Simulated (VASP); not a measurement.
## La2O3: structure and properties in VASP

How well does PBE + D3(BJ) reproduce what experiment finds for La2O3? The cell is relaxed first, and properties follow on it. The steps: full relaxation (PBE + D3(BJ)), density, ELF and potential (PBE + D3(BJ)), band structure (PBE + D3(BJ)), total and projected DOS (PBE + D3(BJ)), core-level energies (PBE + D3(BJ)), independent-particle dielectric function (PBE + D3(BJ)) and electric field gradients (PBE + D3(BJ)). The start is a computed cell from the Materials Project.

Main program and level: VASP 6.6.1; PBE with D3(BJ); plane waves and PAW (La, O).

**Measured values to reproduce.**

For La2O3, P-3m1 lanthanum oxide (commercial precursor powder), “Electronic Percolation Threshold of Self-Standing Ag-LaCoO3 Porous Electrodes for Practical Applications” (2019, pmc:6696329) gives, by powder XRD: lattice constant a 0.3937 nm [mixed-phase precursor powder, partly converted to La(OH)3; paper miscalls the phase …]; lattice constant c 0.6132 nm [mixed-phase precursor powder, partly converted to La(OH)3; paper miscalls the phase …].

Most raw output is cut from this account.

## 1. Starting point

Before any relaxation, the start is as follows. Symmetry: P-3m1, No. 164, trigonal system. Conventional cell: a = 3.931 Å, b = 3.931 Å, c = 6.112 Å, α = 90.00°, β = 90.00°, γ = 120.00°. Nearest to La lie 7 O at 2.36 to 2.72 Å. Nearest to O lie 4 La at 2.36 to 2.44 Å. O has 6 La at 2.72 Å nearest. Farther neighbours and most contacts between anions are not listed.

Structure file:

```cif
data_structure
_symmetry_space_group_name_H-M 'P-3m1'
_symmetry_Int_Tables_number 164
_cell_length_a 3.9308
_cell_length_b 3.9308
_cell_length_c 6.1120
_cell_angle_alpha 90.000
_cell_angle_beta 90.000
_cell_angle_gamma 120.000
_cell_volume 81.78
loop_
_atom_site_label
_atom_site_type_symbol
_atom_site_symmetry_multiplicity
_atom_site_Wyckoff_symbol
_atom_site_fract_x
_atom_site_fract_y
_atom_site_fract_z
_atom_site_occupancy
La1 La 2 d 0.66667 0.33333 0.75376 1
O1 O 2 d 0.66667 0.33333 0.35411 1
O2 O 1 a 0.00000 0.00000 0.00000 1
```

## 2. Full relaxation (PBE + D3(BJ))

The start need not lie at this functional's minimum. ISIF = 3 frees volume, shape and positions, and EDIFFG sets the threshold on forces and stress at which the search stops. PBE, the usual starting point, adds the gradient of the density. A dispersion term adds the long-range attraction that semilocal functionals lack. D3 with Becke-Johnson damping keeps a finite attraction at short range.

INCAR

```
SYSTEM = La2O3
PREC = Accurate
ENCUT = 520
EDIFF = 1E-06
NELM = 100
ISMEAR = 0
SIGMA = 0.05
LREAL = .FALSE.
ALGO = Normal
GGA = PE
IVDW = 12
NBANDS = 26
LASPH = .TRUE.
LORBIT = 11
LWAVE = .FALSE.
LCHARG = .FALSE.
KPAR = 4
IBRION = 2
NSW = 60
ISIF = 3
EDIFFG = -0.01
```

POSCAR

```
La2O3
1.0
    3.9307778780      0.0000000000      0.0000000000
   -1.9653889390      3.4041534990      0.0000000000
    0.0000000000      0.0000000000      6.1119535200
La O
2 3
Direct
    0.6666666700      0.3333333300      0.7537643200
    0.3333333300      0.6666666700      0.2462356800
    0.6666666700      0.3333333300      0.3541093500
    0.3333333300      0.6666666700      0.6458906500
    0.0000000000      0.0000000000      0.0000000000
```

KPOINTS

```
Automatic mesh
0
Gamma
8 8 5
0 0 0
```

The projector-augmented-wave data sets are La and O (PBE family, release 64).

Run with:

```
$ mpirun -np 4 vasp_std
```

Wall time 80 s (4 MPI ranks of AMD EPYC 7R43, shared host); peak memory 0.93 GiB; 5.3 min of CPU time.

The gap is read on the k-mesh alone, so it is an upper bound where the band edges lie off the mesh, and a coarse mesh can show a gap where there is none. The run keeps the 12 symmetry operations of its start, so it cannot find a distortion of lower symmetry.

Relaxation path:

| step | energy less that of the first step (eV) | largest force (eV/Å) | pressure (GPa) | volume (Å³) |
| --- | --- | --- | --- | --- |
| 1 | 0.0000 | 0.0104 | -1.04 | 81.78 |
| 2 | 0.0001 | 0.1136 | 1.09 | 80.54 |
| 3 | -0.0021 | 0.0551 | 0.00 | 81.16 |
| 4 | -0.0022 | 0.0075 | -0.01 | 81.13 |

| conventional cell, symmetrised | before | after | change |
| --- | --- | --- | --- |
| a (Å) | 3.931 | 3.919 | -0.3 % |
| b (Å) | 3.931 | 3.919 | -0.3 % |
| c (Å) | 6.112 | 6.099 | -0.2 % |
| volume (Å³/atom) | 16.36 | 16.23 | -0.8 % |

Final coordinates:

```cif
data_structure
_symmetry_space_group_name_H-M 'P 1'
_symmetry_Int_Tables_number 1
_cell_length_a 3.9189
_cell_length_b 3.9189
_cell_length_c 6.0995
_cell_angle_alpha 90.000
_cell_angle_beta 90.000
_cell_angle_gamma 120.000
_cell_volume 81.13
loop_
_atom_site_label
_atom_site_type_symbol
_atom_site_fract_x
_atom_site_fract_y
_atom_site_fract_z
_atom_site_occupancy
La1 La 0.66667 0.33333 0.75415 1
La2 La 0.33333 0.66667 0.24585 1
O3 O 0.66667 0.33333 0.35409 1
O4 O 0.33333 0.66667 0.64591 1
O5 O 0.00000 0.00000 0.00000 1
```

Numbers from this step:

```
electrons                              : 40
bands                                  : 26
irreducible k-points                   : 40
symmetry operations                    : 12
free energy (TOTEN)                    : -43.11 eV
Fermi energy                           : 6.293 eV
pressure                               : -0.006703 GPa
metallic, judged on the points sampled : no
valence top at k                       : 0.25, 0.25, 0.4
conduction bottom at k                 : 0.5, 0, 0
least direct gap at k                  : 0.375, 0.25, 0
SCF cycles over all ionic steps        : 40
gap on the k-mesh                      : 3.899 eV
least direct gap on the k-mesh         : 4.07 eV
```

It ends with a largest force of 0.008 eV/Å and a pressure of -0.01 GPa.

## 3. Density, ELF and potential (PBE + D3(BJ))

The relaxed cell gets a fresh self-consistent run, on a basis set for its own volume, to fix the density and to check the remaining stress.

Changes to INCAR since step 2:

```diff
@@ -15,7 +15,5 @@
 LWAVE = .FALSE.
-LCHARG = .FALSE.
-KPAR = 4
-IBRION = 2
-NSW = 60
-ISIF = 3
-EDIFFG = -0.01
+LCHARG = .TRUE.
+ISIF = 2
+LELF = .TRUE.
+LVHAR = .TRUE.
```

POSCAR

```
La2O3
1.0
    3.9189284671      0.0000000000      0.0000000000
   -1.9594642336      3.3938916082      0.0000000000
    0.0000000000      0.0000000000      6.0994559889
La O
2 3
Direct
    0.6666666700      0.3333333300      0.7541538505
    0.3333333300      0.6666666700      0.2458461495
    0.6666666700      0.3333333300      0.3540896944
    0.3333333300      0.6666666700      0.6459103056
    0.0000000000      0.0000000000      0.0000000000
```

KPOINTS is that of step 2.

Run with:

```
$ mpirun -np 4 vasp_std
```

Wall time 32 s (4 MPI ranks); peak memory 0.59 GiB; 2.1 min of CPU time.

Numbers from this step:

```
SCF cycles                     : 16
bands                          : 28
Fermi energy                   : 6.354 eV
pressure                       : 0.001100 GPa
least direct gap on the k-mesh : 4.070 eV
```

Valence electrons inside each PAW sphere by angular momentum. Sphere charges, by row:

| atom | s (e) | p (e) | d (e) | f (e) | tot (e) |
| --- | --- | --- | --- | --- | --- |
| La1 | 2.02 | 5.698 | 0.652 | 0.247 | 8.617 |
| La2 | 2.02 | 5.698 | 0.652 | 0.247 | 8.617 |
| O3 | 1.571 | 3.468 | 0 | 0 | 5.038 |
| O4 | 1.571 | 3.468 | 0 | 0 | 5.038 |
| O5 | 1.557 | 3.384 | 0 | 0 | 4.941 |

ELF in the ac plane at fractional y = 0.333, with atoms of La and O within 0.2 Å of it. It is the smooth field of the valence electrons, not physical close to the nuclei.

Ten even steps from '_' (0.03) to '@' (0.86), each cell a mean:
```
::--====::____::==++++--..__
..::--::..__::##%%@@@@##==..
__________::**@@@@@@@@@@%%--
..________--%%@@@@##%%@@@@**
..________==@@@@##--++@@@@##
....::::..==%%@@%%++**@@@@**
..::==--..::##@@@@@@@@@@%%==
..--++==::..==%%@@@@@@%%++::
..--++==..__..--==++++--..__
__..::::..____..::::::..____
____________::++**####**--..
__________::++%%@@@@@@@@##--
____....__::**@@%%**##@@%%==
..::==--..::**@@%%++**@@%%--
..==**++--..==%%@@%%%%@@**::
::++##**--..::##%%@@@@%%==..
::==++++--....==**####++..__
..::::::..____..::----..____
__......____________________
..::::::....________________
::--==----..______________..
```
Columns run along a (3.9 Å), rows up along c (6.1 Å). Atoms in or near the plane, at fractional coordinates: La at (0.67, 0.75), O at (0.67, 0.35).

Electrostatic potential energy in the ac plane at fractional y = 0.333, with atoms of La and O within 0.2 Å of it. With pseudopotentials it is smooth inside the atoms' cores, unlike the true potential.

Ten even steps from '_' (-91 eV) to '@' (4 eV), each cell a mean:
```
@@@@@@@@@@@@@@@@%%%%%%@@@@@@
@@@@@@@@@@@@@@%%######%%%%@@
@@@@@@@@@@@@%%**==::--++##%%
@@@@@@@@@@%%##--..____::**%%
@@@@@@@@@@%%**::________++##
@@@@@@@@@@%%**::______..++%%
@@@@@@@@@@@@##==::__..--**%%
@@@@@@@@@@@@%%##++==++**%%@@
@@@@@@@@@@@@@@%%%%%%%%%%@@@@
@@@@@@@@@@@@@@@@@@@@@@@@@@@@
@@@@@@@@@@@@@@@@@@@@@@@@@@@@
@@@@@@@@@@@@@@@@##**##@@@@@@
@@@@@@@@@@@@@@%%++====##@@@@
@@@@@@@@@@@@@@##======**@@@@
@@%%%%%%@@@@@@%%**==++%%@@@@
@@%%%%%%%%@@@@@@@@%%@@@@@@@@
@@%%%%%%@@@@@@@@@@@@@@@@@@@@
@@@@@@@@@@@@@@@@@@@@@@@@@@@@
@@@@@@@@@@@@@@@@@@@@@@@@@@@@
@@@@@@@@@@@@@@@@@@@@@@@@@@@@
@@@@@@@@@@@@@@@@@@@@@@@@@@@@
```
Columns run along a (3.9 Å; values clipped at the 3rd and 97th percentile), rows up along c (6.1 Å). Atoms in or near the plane, at fractional coordinates: La at (0.67, 0.75), O at (0.67, 0.35).

Valence density in the ac plane at fractional y = 0.333, with atoms of La and O within 0.2 Å of it. It is the smooth field of the valence electrons, not physical close to the nuclei.

Ten steps, logarithmic in the rise over the least value, from '_' (0.0 e/Å³) to '@' (7.2 e/Å³), each cell a mean:
```
..::::::......::::----::....
............::==++++++==--::
..........::==**********++--
::........--++************==
::......::==++**++::==****==
::::..::::==++****==++****==
::::::::::--++**********++==
::::::::::::--++******++==::
............::--======--::..
__......____..::------::....
__________..::--==++++==::..
..________..--++##%%##**==::
..........::==**%%@@@@##++--
::::::::::::==##@@@@@@%%++--
::----------==**%%%%%%##==--
----====--::--==++****++--::
::--------::::::--==----::::
::::----::..................
..::::::::..________________
..::::::....________________
..::::::....______________..
```
Columns run along a (3.9 Å), rows up along c (6.1 Å). Atoms in or near the plane, at fractional coordinates: La at (0.67, 0.75), O at (0.67, 0.35).

In this run the pressure is 0.00 GPa, small enough to go on; single stress components reach 0.03 GPa.

## 4. Band structure (PBE + D3(BJ))

The mesh alone shows little of the dispersion and can miss band extrema, so KPOINTS_OPT adds a path through the symmetry points after the self-consistent cycle.

INCAR

```
SYSTEM = La2O3
PREC = Accurate
ENCUT = 520
EDIFF = 1E-06
NELM = 100
ISMEAR = 0
SIGMA = 0.05
LREAL = .FALSE.
ALGO = Normal
GGA = PE
IVDW = 12
NBANDS = 35
LASPH = .TRUE.
LORBIT = 11
LWAVE = .FALSE.
LCHARG = .FALSE.
KPAR = 4
```

POSCAR is that of step 3.

KPOINTS is that of step 3.

KPOINTS_OPT

```
Line mode
16
Line-mode
Reciprocal
  0.00000000   0.00000000   0.00000000 GAMMA
  0.50000000   0.00000000   0.00000000 M

  0.50000000   0.00000000   0.00000000 M
  0.33333333   0.33333333   0.00000000 K

  0.33333333   0.33333333   0.00000000 K
  0.00000000   0.00000000   0.00000000 GAMMA

  0.00000000   0.00000000   0.00000000 GAMMA
  0.00000000   0.00000000   0.50000000 A

  0.00000000   0.00000000   0.50000000 A
  0.50000000   0.00000000   0.50000000 L

  0.50000000   0.00000000   0.50000000 L
  0.33333333   0.33333333   0.50000000 H

  0.33333333   0.33333333   0.50000000 H
  0.00000000   0.00000000   0.50000000 A

  0.50000000   0.00000000   0.50000000 L
  0.50000000   0.00000000   0.00000000 M

  0.33333333   0.33333333   0.00000000 K
  0.33333333   0.33333333   0.50000000 H
```

Run with:

```
$ mpirun -np 4 vasp_std
```

It took 1.8 min on 4 MPI ranks; peak memory 1.2 GiB.

Spin-orbit coupling is off here; it can split and shift levels that hold much weight on La by tenths of an eV or more.

This step gave:

```yaml
bands: 35
fermi_energy: 6.245 eV
pressure: -0.01859 GPa
least_gap_on_mesh_and_path: 3.871 eV
least_direct_gap_on_mesh_and_path: 3.977 eV
valence_top_at_k: 0.2444, 0.2444, 0.5
least_direct_gap_at_k: 0.3333, 0.3333, 0
```

The electronic bands at the labelled points (eV, zero at the valence-band top; v1 is the highest filled band, c1 the lowest empty one):

| point | v4 | v3 | v2 | v1 | c1 | c2 | c3 | c4 |
| --- | --- | --- | --- | --- | --- | --- | --- | --- |
| Γ | -1.67 | -0.39 | -0.39 | -0.12 | 4.35 | 4.62 | 4.62 | 5.22 |
| 0.47 of the way | -0.98 | -0.90 | -0.39 | -0.23 | 4.27 | 4.70 | 4.94 | 5.31 |
| M | -0.73 | -0.65 | -0.41 | -0.30 | 3.87 | 4.75 | 5.21 | 5.24 |
| 0.53 of the way | -0.81 | -0.69 | -0.50 | -0.29 | 3.93 | 4.66 | 5.01 | 5.12 |
| K | -0.83 | -0.83 | -0.81 | -0.09 | 3.88 | 4.77 | 4.77 | 5.03 |
| 0.53 of the way | -0.91 | -0.80 | -0.57 | -0.17 | 4.25 | 4.61 | 5.02 | 5.24 |
| Γ | -1.67 | -0.39 | -0.39 | -0.12 | 4.35 | 4.62 | 4.62 | 5.22 |
| 0.47 of the way | -1.33 | -0.39 | -0.35 | -0.35 | 4.47 | 4.68 | 4.68 | 5.24 |
| A | -1.00 | -0.80 | -0.29 | -0.29 | 4.73 | 4.75 | 4.75 | 5.00 |
| 0.47 of the way | -1.35 | -0.53 | -0.33 | -0.12 | 4.47 | 4.88 | 4.92 | 5.11 |
| L | -0.94 | -0.72 | -0.36 | 0.00 | 4.43 | 4.66 | 5.10 | 5.24 |
| 0.47 of the way | -0.89 | -0.61 | -0.18 | -0.06 | 4.49 | 4.55 | 5.07 | 5.16 |
| H | -0.57 | -0.28 | -0.28 | -0.22 | 4.28 | 4.87 | 4.96 | 4.96 |
| 0.53 of the way | -1.16 | -0.57 | -0.28 | -0.11 | 4.53 | 4.74 | 4.98 | 5.14 |
| A | -1.00 | -0.80 | -0.29 | -0.29 | 4.73 | 4.75 | 4.75 | 5.00 |
| jump to L | -0.94 | -0.72 | -0.36 | 0.00 | 4.43 | 4.66 | 5.10 | 5.24 |
| 0.47 of the way | -0.89 | -0.57 | -0.38 | -0.18 | 4.14 | 4.75 | 5.14 | 5.26 |
| M | -0.73 | -0.65 | -0.41 | -0.30 | 3.87 | 4.75 | 5.21 | 5.24 |
| jump to K | -0.83 | -0.83 | -0.81 | -0.09 | 3.88 | 4.77 | 4.77 | 5.03 |
| 0.47 of the way | -0.71 | -0.52 | -0.52 | -0.14 | 4.03 | 4.88 | 4.88 | 4.99 |
| H | -0.57 | -0.28 | -0.28 | -0.22 | 4.28 | 4.87 | 4.96 | 4.96 |

Of the projections kept (La, O), the largest for each band there, as a share of the weight inside these atoms' spheres; weight between the spheres isn't counted:

| point | v4 | v3 | v2 | v1 | c1 | c2 | c3 | c4 |
| --- | --- | --- | --- | --- | --- | --- | --- | --- |
| Γ | O 0.86 | O 0.87 | O 0.87 | O 0.90 | La 0.95 | La 1.00 | La 1.00 | La 0.89 |
| M | O 0.84 | O 0.81 | O 0.83 | O 0.87 | La 0.84 | La 0.98 | La 1.00 | La 0.94 |
| K | O 0.83 | O 0.83 | O 0.86 | O 0.83 | La 0.83 | La 0.94 | La 0.94 | La 1.00 |
| Γ | O 0.86 | O 0.87 | O 0.87 | O 0.90 | La 0.95 | La 1.00 | La 1.00 | La 0.89 |
| A | O 0.90 | O 0.89 | O 0.87 | O 0.87 | La 0.96 | La 0.99 | La 0.99 | La 0.98 |
| L | O 0.84 | O 0.86 | O 0.83 | O 0.90 | La 0.91 | La 0.88 | La 1.00 | La 0.99 |

The path lowers the gap by 0.03 eV against the mesh alone, so a band edge lies off the mesh.

## 5. Total and projected DOS (PBE + D3(BJ))

Here the states are counted by energy and projected on the atoms. The mesh is finer than in the run before.

Changes to INCAR since step 4:

```diff
@@ -5,3 +5,3 @@
 NELM = 100
-ISMEAR = 0
+ISMEAR = -5
 SIGMA = 0.05
@@ -17 +17,2 @@
 KPAR = 4
+NEDOS = 2001
```

POSCAR is that of step 4.

KPOINTS

```
Automatic mesh
0
Gamma
12 12 7
0 0 0
```

Run with:

```
$ mpirun -np 4 vasp_std
```

The job ended after 86 s (4 MPI ranks; peak memory 1.6 GiB).

Numbers from this step:

- SCF cycles: 15
- irreducible k-points: 112
- Fermi energy: 6.059 eV
- pressure: -0.03229 GPa
- valence top at k: 0.25, 0.25, 0.4286
- gap on the k-mesh: 3.884 eV
- least direct gap on the k-mesh: 3.976 eV

The density of states has structure finer than the step of the table below, so its rows give means over 0.5 eV, whole bins alone (the curve runs from -12.0 to 5.38 eV). Peaks (eV: height): total -11.48: 5.50, -2.02: 9.79, -0.34: 10.9, 4.75: 9.92; O p -2.49: 3.79, -2.02: 5.04, -1.22: 4.12, -0.27: 6.78; La d -2.49: 0.847, -2.02: 1.13, 4.43: 0.923, 4.67: 1.76; La p -11.48: 3.79, -0.27: 0.461.

States under -12.0 eV and over 5.4 eV are left out. Table of density of states by energy, zero at the valence-band top; means over each step; values in states/eV/cell:

| energy (eV) | total | O p | La f | La d | La p | O s |
| --- | --- | --- | --- | --- | --- | --- |
| -11.5 | 3.28 | 0.0118 | 0.00681 | 0.0214 | 2.25 | 0.817 |
| -11.0 | 0.00214 | 0 | 0 | 8.4e-6 | 0.00140 | 6.3e-4 |
| -10.5 | 0 | 0 | 0 | 0 | 0 | 0 |
| -10.0 | 0 | 0 | 0 | 0 | 0 | 0 |
| -9.5 | 0 | 0 | 0 | 0 | 0 | 0 |
| -9.0 | 0 | 0 | 0 | 0 | 0 | 0 |
| -8.5 | 0 | 0 | 0 | 0 | 0 | 0 |
| -8.0 | 0 | 0 | 0 | 0 | 0 | 0 |
| -7.5 | 0 | 0 | 0 | 0 | 0 | 0 |
| -7.0 | 0 | 0 | 0 | 0 | 0 | 0 |
| -6.5 | 0 | 0 | 0 | 0 | 0 | 0 |
| -6.0 | 0 | 0 | 0 | 0 | 0 | 0 |
| -5.5 | 0 | 0 | 0 | 0 | 0 | 0 |
| -5.0 | 0 | 0 | 0 | 0 | 0 | 0 |
| -4.5 | 0 | 0 | 0 | 0 | 0 | 0 |
| -4.0 | 0 | 0 | 0 | 0 | 0 | 0 |
| -3.5 | 0 | 0 | 0 | 0 | 0 | 0 |
| -3.0 | 0.210 | 0.0933 | 0.00205 | 0.0157 | 0.00143 | 1.9e-4 |
| -2.5 | 4.27 | 2.08 | 0.0494 | 0.447 | 0.0824 | 0.00498 |
| -2.0 | 7.84 | 4.06 | 0.122 | 0.861 | 0.231 | 0.00819 |
| -1.5 | 6.20 | 3.42 | 0.158 | 0.470 | 0.205 | 0.0117 |
| -1.0 | 5.07 | 2.96 | 0.148 | 0.317 | 0.186 | 0.00724 |
| -0.5 | 8.83 | 5.38 | 0.326 | 0.252 | 0.346 | 0.00753 |
| 0.0 | 3.54 | 2.29 | 0.129 | 0.0524 | 0.147 | 0.00185 |
| 0.5 | 0 | 0 | 0 | 0 | 0 | 0 |
| 1.0 | 0 | 0 | 0 | 0 | 0 | 0 |
| 1.5 | 0 | 0 | 0 | 0 | 0 | 0 |
| 2.0 | 0 | 0 | 0 | 0 | 0 | 0 |
| 2.5 | 0 | 0 | 0 | 0 | 0 | 0 |
| 3.0 | 0 | 0 | 0 | 0 | 0 | 0 |
| 3.5 | 0 | 0 | 0 | 0 | 0 | 0 |
| 4.0 | 1.68 | 0.148 | 0.444 | 0.447 | 0.00697 | 0.00271 |
| 4.5 | 4.81 | 0.261 | 2.29 | 0.883 | 0.0286 | 0.00588 |
| 5.0 | 8.68 | 0.158 | 6.51 | 0.718 | 0.0321 | 0.00808 |

The gap on this mesh is 3.88 eV. In the top eV of the valence band the largest shares in the PAW spheres are O p 61 %. The rest lies in smaller channels or between the spheres.

## 6. Core-level energies (PBE + D3(BJ))

Core levels shift with the potential at each site, so they tell like atoms on unlike sites apart.

INCAR

```
SYSTEM = La2O3
PREC = Accurate
ENCUT = 520
EDIFF = 1E-06
NELM = 100
ISMEAR = 0
SIGMA = 0.05
LREAL = .FALSE.
ALGO = Normal
GGA = PE
IVDW = 12
NBANDS = 26
LASPH = .TRUE.
LORBIT = 11
LWAVE = .FALSE.
LCHARG = .FALSE.
KPAR = 4
ICORELEVEL = 1
```

POSCAR is that of step 5.

KPOINTS

```
Automatic mesh
0
Gamma
8 8 5
0 0 0
```

Run with:

```
$ mpirun -np 4 vasp_std
```

Run time: 30 s. Hardware: 4 MPI ranks; peak memory 0.95 GiB.

These are scalar-relativistic Kohn-Sham levels of the ground state, with no core hole, so they are not binding energies.

Numbers from this step:

- SCF cycles: 16
- bands: 26
- irreducible k-points: 40
- Fermi energy: 6.315 eV
- pressure: -0.008000 GPa
- valence top at k: 0.25, 0.25, 0.4
- least direct gap at k: 0.375, 0.25, 0
- gap on the k-mesh: 3.899 eV
- least direct gap on the k-mesh: 4.070 eV

Kohn-Sham core levels. Core levels, by row:

| atom | shell | level below the valence-band top (eV) |
| --- | --- | --- |
| La1 | 1s | 38731 |
| La1 | 2s | 6156 |
| La1 | 2p | 5516 |
| La1 | 3s | 1309 |
| La1 | 3p | 1104 |
| La1 | 3d | 810.8 |
| La1 | 4s | 256.1 |
| La1 | 4p | 189.7 |
| La1 | 4d | 93.67 |
| La2 | 1s | 38731 |
| La2 | 2s | 6156 |
| La2 | 2p | 5516 |
| La2 | 3s | 1309 |
| La2 | 3p | 1104 |
| La2 | 3d | 810.8 |
| La2 | 4s | 256.1 |
| La2 | 4p | 189.7 |
| La2 | 4d | 93.67 |
| O3 | 1s | 503.4 |
| O4 | 1s | 503.4 |
| O5 | 1s | 503.3 |

The O 1s level differs by about 0.1 eV between unlike sites.

(Continued in part 2 of 2.)

[Lines on the potential files, build, host, timing and source positions are cut from VASP's logs without a mark.]

[Logs are printed without paths, hosts, clocks, repeated set-up lines and the standing remarks that a program may print on its own settings, such as how far it seeks lower states.]

[Hosts, paths, dates, database ids (printed as entryN), source tags and the programs' standing remarks are cut or masked in the printed files.]

[A measured line is paired with the nearest computed mode of its activity, which favours agreement.]

[In band tables of VASP the shares of atoms and orbitals are scaled to a sum of 1 inside the atoms' spheres.]
